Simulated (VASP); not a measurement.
Set up this calculation in VASP 6.6.1, as the native input.

```yaml
Task: single point
Functional: PBE
Potentials_or_basis: VASP PAW PBE potentials, release 64 (Pt, In_d, Sr_sv)
Cutoff: 520 eV
k_mesh: 3 × 3 × 2
Occupations: gaussian, width 0.1 eV
Spin: no spin polarisation
Dipole_correction: no
Further_INCAR_settings: ALGO = Fast; EDIFF = 1e-06; NBANDS = 58
```

The structure of Sr4In2Pt3 (a cell with a defect) lies in POSCAR:

```
Sr4In2Pt3
1.0
    5.1340080000      2.9950050000      0.0000000000
    5.1340080000     -2.9950050000      0.0000000000
    1.8917630000      0.0000000000     -8.0846330000
Pt In Sr
3 2 4
Direct
    0.2686224506      0.9943110554      1.0022641720
    0.7318351175     -0.0049496291     -0.0018284071
    0.9999772432      0.3825882906      0.4967976901
    0.1401953096      0.8785463307      0.7350229751
    0.8616407736      0.1269498465      0.2623562504
    0.5082158622      0.2108724521      0.6464159845
    0.7922384934      0.5077748614      0.8526295504
    0.4881335272      0.7965981207      0.3533441778
    0.2117857262      0.4860543835      0.1390561575
```

One way to write it, as run:

INCAR

```
  PREC = Accurate
  ENCUT = 520
  EDIFF = 1E-6
  ISMEAR = 0
  SIGMA = 0.1
  LREAL = F
  LASPH = T
  NELM = 100
  ALGO = Fast
  ISIF = 2
  LWAVE = F
  LCHARG = F
  GGA = PE
  NBANDS = 58
```

KPOINTS

```
Automatic mesh
0
Gamma
  3 3 2
```

Potentials or basis: VASP PAW PBE potentials, release 64 (Pt, In_d, Sr_sv).

Run with:

```sh
$ cat potpaw_PBE.64/Pt/POTCAR potpaw_PBE.64/In_d/POTCAR potpaw_PBE.64/Sr_sv/POTCAR > POTCAR
$ mpirun -np 1 vasp_std > vasp.out
```

Results of the run:

* Pressure: 0.4 GPa
* Largest force: 0.591 eV/Å
* Band gap on the k mesh: none (metal or under the smearing width)

Caveat: the k mesh is coarse (spacing up to 0.41 Å⁻¹), so the values aren't converged.

It took 5.1 min on 1 thread of AMD EPYC 9R14 (Zen 4) (shared host), peak memory 0.42 GiB.
